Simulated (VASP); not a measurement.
Wanted: the native input for a VASP 6.6.1 run.

* Task: single point
* Functional: PBEsol
* Potentials or basis: VASP PAW PBE potentials, release 64 (Sc_sv, C, O)
* Cutoff: 520 eV
* k mesh: 9 × 9 × 1
* Occupations: gaussian, width 0.1 eV
* Spin: no spin polarisation
* Dipole correction: yes
* Further INCAR settings: ALGO = Normal; EDIFF = 1e-06; NBANDS = 30

The structure of Sc3CO lies in POSCAR:

```
Sc3CO
1.0
    3.2186815821      0.0000000000      0.0000000000
   -1.6093407911      2.7874600168      0.0000000000
    0.0000000000      0.0000000000     25.4060850138
Sc C O
3 1 1
Direct
    0.6666666667      0.3333333333      0.3345655182
    0.3333333333      0.6666666667      0.4329865509
    0.0000000000      0.0000000000      0.5382674785
    0.3333333333      0.6666666667      0.5978123675
    0.3333333333      0.6666666667      0.6440166549
```

These files were run (other wordings do the same):

INCAR

```
PREC = Accurate
ENCUT = 520
EDIFF = 1E-6
ISMEAR = 0
SIGMA = 0.1
LREAL = F
LASPH = T
NELM = 100
ALGO = Normal
ISIF = 2
LWAVE = F
LCHARG = T
LDIPOL = T
IDIPOL = 3
DIPOL = 0.5 0.5 0.510
GGA = PS
LELF = T
LVHAR = T
LVACPOTAV = T
NBANDS = 30
```

KPOINTS

```
Automatic mesh
0
Gamma
  9 9 1
```

Potentials or basis: VASP PAW PBE potentials, release 64 (Sc_sv, C, O).

Launch:

```bash
$ cat potpaw_PBE.64/Sc_sv/POTCAR potpaw_PBE.64/C/POTCAR potpaw_PBE.64/O/POTCAR > POTCAR
$ mpirun -np 1 vasp_std > vasp.out
```

Results of the run:

| Property | Result |
| --- | --- |
| Largest force | 0.770 eV/Å |
| Band gap on the k mesh | none (metal or under the smearing width) |
| Work function of the upper face | 5.93 eV |
| Work function of the lower face | 3.57 eV |

Caveat: the standard files for N, O and F lose accuracy on very short bonds; the PAW data sets were made with another functional, which shifts forces and pressure a little; an odd number of electrons without spin polarisation forces a metal; a magnetic or distorted state may lie lower.

Wall time 2.1 min on 1 thread of AMD EPYC 9R14 (Zen 4), on a shared host, peak memory 0.32 GiB.
